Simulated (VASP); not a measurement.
# Fe (Im-3m) in VASP: single point with PBEsol

Aim: the single point of Fe with PBEsol.

All numbers are computed with VASP 6.6.1; they aren't measurements. Logs are shortened: lines on timing, memory, paths and dates and some standing lists are left out, and cuts for length are marked.

**1. Starting point**

Symmetry: Im-3m, No. 229, cubic system. The conventional cell has a = 2.886 Å, b = 2.886 Å, c = 2.886 Å, α = 90.00°, β = 90.00°, γ = 90.00°. Around Fe (site symmetry m-3m) lie 8 Fe at 2.50 Å.

**2. Single point, PBEsol, collinear spin, typed start**

File INCAR:

```
SYSTEM = Fe
PREC = Accurate
ENCUT = 520
EDIFF = 1E-7
ISMEAR = -1
SIGMA = 0.15
LREAL = .FALSE.
LASPH = .TRUE.
NELM = 150
ALGO = Normal
ISIF = 2
LWAVE = .FALSE.
LCHARG = .TRUE.
ISPIN = 2
MAGMOM = 2.3
LORBIT = 11
LMAXMIX = 4
GGA = PS
LELF = .TRUE.
LVHAR = .TRUE.
NBANDS = 14
```

File KPOINTS:

```
Automatic mesh
0
G
  22 22 22
  0 0 0
```

File POSCAR:

```
Fe
1.0
   -1.4430000000      1.4430000000      1.4430000000
    1.4430000000     -1.4430000000      1.4430000000
    1.4430000000      1.4430000000     -1.4430000000
Fe
1
Direct
    0.0000000000      0.0000000000      0.0000000000
```

Potentials or basis: VASP PAW PBE potentials, release 64 (Fe).

The run is started by

```
$ cat potpaw_PBE.64/Fe/POTCAR > POTCAR
$ mpirun -np 1 vasp_std > vasp.out
```

OUTCAR:

```text
SYSTEM = Fe
   PREC = Accurate
   ENCUT = 520
   EDIFF = 1E-7
   ISMEAR = -1
   LREAL = .FALSE.
   LASPH = .TRUE.
   NELM = 150
   ISIF = 2
   ISPIN = 2
   LORBIT = 11
   GGA = PS

 ion  position               nearest neighbor table
   1  0.000  0.000  0.000-

  LATTYP: Found a body centered cubic cell.
 ALAT       =     2.8860000000

  Lattice vectors:

 A1 = (  -1.4430000000,   1.4430000000,   1.4430000000)
 A2 = (   1.4430000000,  -1.4430000000,   1.4430000000)
 A3 = (   1.4430000000,   1.4430000000,  -1.4430000000)

Analysis of symmetry for initial positions (statically):
=====================================================================
 Subroutine PRICEL returns:
 Original cell was already a primitive cell.

 Routine SETGRP: Setting up the symmetry group for a
 body centered cubic supercell.

 Subroutine GETGRP returns: Found 48 space group operations
 (whereof 48 operations were pure point group operations)
 out of a pool of 48 trial point group operations.

The static configuration has the point symmetry O_h .

Analysis of symmetry for dynamics (positions and initial velocities):
=====================================================================
 Subroutine PRICEL returns:
 Original cell was already a primitive cell.

 Routine SETGRP: Setting up the symmetry group for a
 body centered cubic supercell.

 Subroutine GETGRP returns: Found 48 space group operations
 (whereof 48 operations were pure point group operations)
 out of a pool of 48 trial point group operations.

The dynamic configuration has the point symmetry O_h .

Analysis of structural, dynamic, and magnetic symmetry:
=====================================================================
 Subroutine PRICEL returns:
 Original cell was already a primitive cell.

 Routine SETGRP: Setting up the symmetry group for a
 body centered cubic supercell.

 Subroutine GETGRP returns: Found 48 space group operations
 (whereof 48 operations were pure point group operations)
 out of a pool of 48 trial point group operations.

The overall configuration has the point symmetry O_h .

 Subroutine INISYM returns: Found 48 space group operations
 (whereof 48 operations are pure point group operations),
 and found     1 'primitive' translations

----------------------------------------------------------------------------------------

                                     Primitive cell

  volume of cell :      12.0187

  direct lattice vectors                    reciprocal lattice vectors
    -1.443000000  1.443000000  1.443000000     0.000000000  0.346500347  0.346500347
     1.443000000 -1.443000000  1.443000000     0.346500347  0.000000000  0.346500347
     1.443000000  1.443000000 -1.443000000     0.346500347  0.346500347  0.000000000
[... 125 lines left out ...]
  ---------------------------------------------------
  free energy    TOTEN  =        -8.88279218 eV

  energy without entropy =       -8.80608573  energy(sigma->0) =       -8.84443895

 E-fermi :   5.1362     XC(G=0): -12.9588

 val. band max:        5.1332431258   @ k =   0.5000   0.5000   0.4091
 cond. band min:       5.1466257083   @ k =  -0.4091   0.4545   0.2273
 fundamental gap:      0.0133825825
 Fermi energy:         5.1362193123

 spin component 1

 k-point     1 :       0.0000    0.0000    0.0000
  band No.  band energies     occupation
      1      -3.0856      1.00000
      2       2.8782      1.00000
      3       2.8782      1.00000
      4       2.8782      1.00000
      5       4.0454      0.99931
      6       4.0454      0.99931
      7      29.4828      0.00000
      8      29.4828      0.00000
      9      29.4828      0.00000
     10      34.2340      0.00000
     11      34.2340      0.00000
     12      36.1953      0.00000
     13      36.1953      0.00000
     14      36.1953      0.00000
[... 379 lines left out ...]
      3       2.6747      1.00000
      4       3.6874      0.99994
      5       3.8049      0.99986
      6       4.1225      0.99884
      7      23.4384      0.00000
      8      25.0744      0.00000
      9      28.6780      0.00000
     10      29.7057      0.00000
     11      33.0199      0.00000
     12      34.2297      0.00000
     13      38.0912      0.00000
     14      38.3915      0.00000

 [... further k-points ...]

 spin component 2

 k-point     1 :       0.0000    0.0000    0.0000
  band No.  band energies     occupation
      1      -2.8325      1.00000
      2       4.9254      0.80306
      3       4.9255      0.80300
      4       4.9255      0.80299
      5       6.7577      0.00002
      6       6.7578      0.00002
      7      29.3649      0.00000
      8      29.3649      0.00000
      9      29.3649      0.00000
     10      34.5101      0.00000
     11      34.5101      0.00000
     12      36.9519      0.00000
     13      36.9520      0.00000
     14      36.9520      0.00000
[... 379 lines left out ...]
      3       4.6543      0.96132
      4       5.8012      0.01174
      5       6.4088      0.00021
      6       6.8445      0.00001
      7      23.9521      0.00000
      8      25.5123      0.00000
      9      29.3712      0.00000
     10      29.8598      0.00000
     11      33.4318      0.00000
     12      34.8363      0.00000
     13      38.6911      0.00000
     14      38.7277      0.00000

 [... further k-points ...]

------------------------ aborting loop because EDIFF is reached ----------------------------------------

  FORCE on cell =-STRESS in cart. coord.  units (eV):
  Direction    XX          YY          ZZ          XY          YZ          ZX
  --------------------------------------------------------------------------------------
  -------------------------------------------------------------------------------------
  Total       -1.2658013     -1.2658013     -1.2658013      0.0000000     -0.0000000     -0.0000000
  in kB     -168.7396453   -168.7396453   -168.7396453      0.0000000     -0.0000000     -0.0000000
  external PRESSURE =    -168.7396453 kB  Pullay stress =       0.0000000 kB

 VOLUME and BASIS-vectors are now :
 -----------------------------------------------------------------------------
  energy-cutoff  :      520.00
  volume of cell :       12.02
      direct lattice vectors                 reciprocal lattice vectors
    -1.443000000  1.443000000  1.443000000     0.000000000  0.346500347  0.346500347
     1.443000000 -1.443000000  1.443000000     0.346500347  0.000000000  0.346500347
     1.443000000  1.443000000 -1.443000000     0.346500347  0.346500347  0.000000000

 POSITION                                       TOTAL-FORCE (eV/Angst)
 -----------------------------------------------------------------------------------
      0.00000      0.00000      0.00000         0.000000     -0.000000      0.000000
 -----------------------------------------------------------------------------------
    total drift:                               -0.000000     -0.000000      0.000000

  FREE ENERGIE OF THE ION-ELECTRON SYSTEM (eV)
  ---------------------------------------------------
  free  energy   TOTEN  =        -8.8827921760 eV

  energy  without entropy=       -8.8060857310  energy(sigma->0) =       -8.84443895

 total charge

# of ion       s       p       d       tot
------------------------------------------
    1        0.467   0.495   6.199   7.161

 magnetization (x)

# of ion       s       p       d       tot
------------------------------------------
    1       -0.013  -0.049   2.358   2.295
```

OSZICAR:

```text
N       E                     dE             d eps       ncg     rms          rms(c)
DAV:   1     0.205399912560E+02    0.20540E+02   -0.37992E+03 19978   0.676E+02
DAV:   2    -0.921356018781E+01   -0.29754E+02   -0.27336E+02 20000   0.126E+02
DAV:   3    -0.101343151736E+02   -0.92075E+00   -0.91169E+00 22370   0.230E+01
DAV:   4    -0.101374328677E+02   -0.31177E-02   -0.31174E-02 21326   0.121E+00
DAV:   5    -0.101374483783E+02   -0.15511E-04   -0.15511E-04 22412   0.884E-02    0.114E+01
DAV:   6    -0.901556470086E+01    0.11219E+01   -0.12990E+01 22754   0.410E+01    0.657E+00
DAV:   7    -0.889455362033E+01    0.12101E+00   -0.11205E+00 22574   0.113E+01    0.342E+00
DAV:   8    -0.888993308849E+01    0.46205E-02   -0.10839E-02 22272   0.573E-01    0.138E+00
DAV:   9    -0.888289242378E+01    0.70407E-02   -0.96825E-03 25240   0.542E-01    0.442E-01
DAV:  10    -0.888271564558E+01    0.17678E-03   -0.70090E-04 22034   0.307E-01    0.133E-01
DAV:  11    -0.888278941524E+01   -0.73770E-04   -0.41517E-04 21668   0.153E-01    0.476E-02
DAV:  12    -0.888279164279E+01   -0.22275E-05   -0.60587E-06 21650   0.292E-02    0.169E-02
DAV:  13    -0.888279224650E+01   -0.60371E-06   -0.11388E-06 18716   0.679E-03    0.772E-03
DAV:  14    -0.888279217600E+01    0.70497E-07   -0.25160E-07 18342   0.484E-03
   1 F= -.88827922E+01 E0= -.88444390E+01  d E =-.767064E-01  mag=     2.2976
```

stdout:

```text
POSCAR found type information on POSCAR Fe
 POSCAR found :  1 types and       1 ions
 scaLAPACK will be used
 -----------------------------------------------------------------------------
|                                                                             |
|                                                                             |
|     You enforced a specific xc type in the INCAR file but a different       |
|     I HOPE YOU KNOW WHAT YOU ARE DOING!                                     |
|                                                                             |
 -----------------------------------------------------------------------------

 LDA part: xc-table for (Slater+PW92), standard interpolation
 POSCAR, INCAR and KPOINTS ok, starting setup
 FFT: planning ... GRIDC
 FFT: planning ... GRID_SOFT
 FFT: planning ... GRID
 WAVECAR not read
 entering main loop
```

Run time: 82 s. Hardware: 1 thread of AMD EPYC 7R13 (Zen 3), shared host; peak memory 0.16 GiB.

What came out:

```
Free energy                                           : -8.8828 eV
Pressure                                              : -16.9 GPa
Band gap on the k mesh                                : none (metal or under the smearing width)
Net moment                                            : 2.30 μB per cell
Site moments                                          : Fe +2.29 μB
Valence electrons inside the program's atomic spheres : Fe 7.16
```

Caveat: so large a pressure means that the cell lies far from this level's equilibrium, or that cutoff or potentials fall short; the potentials were made for another functional, which shifts forces and pressure.
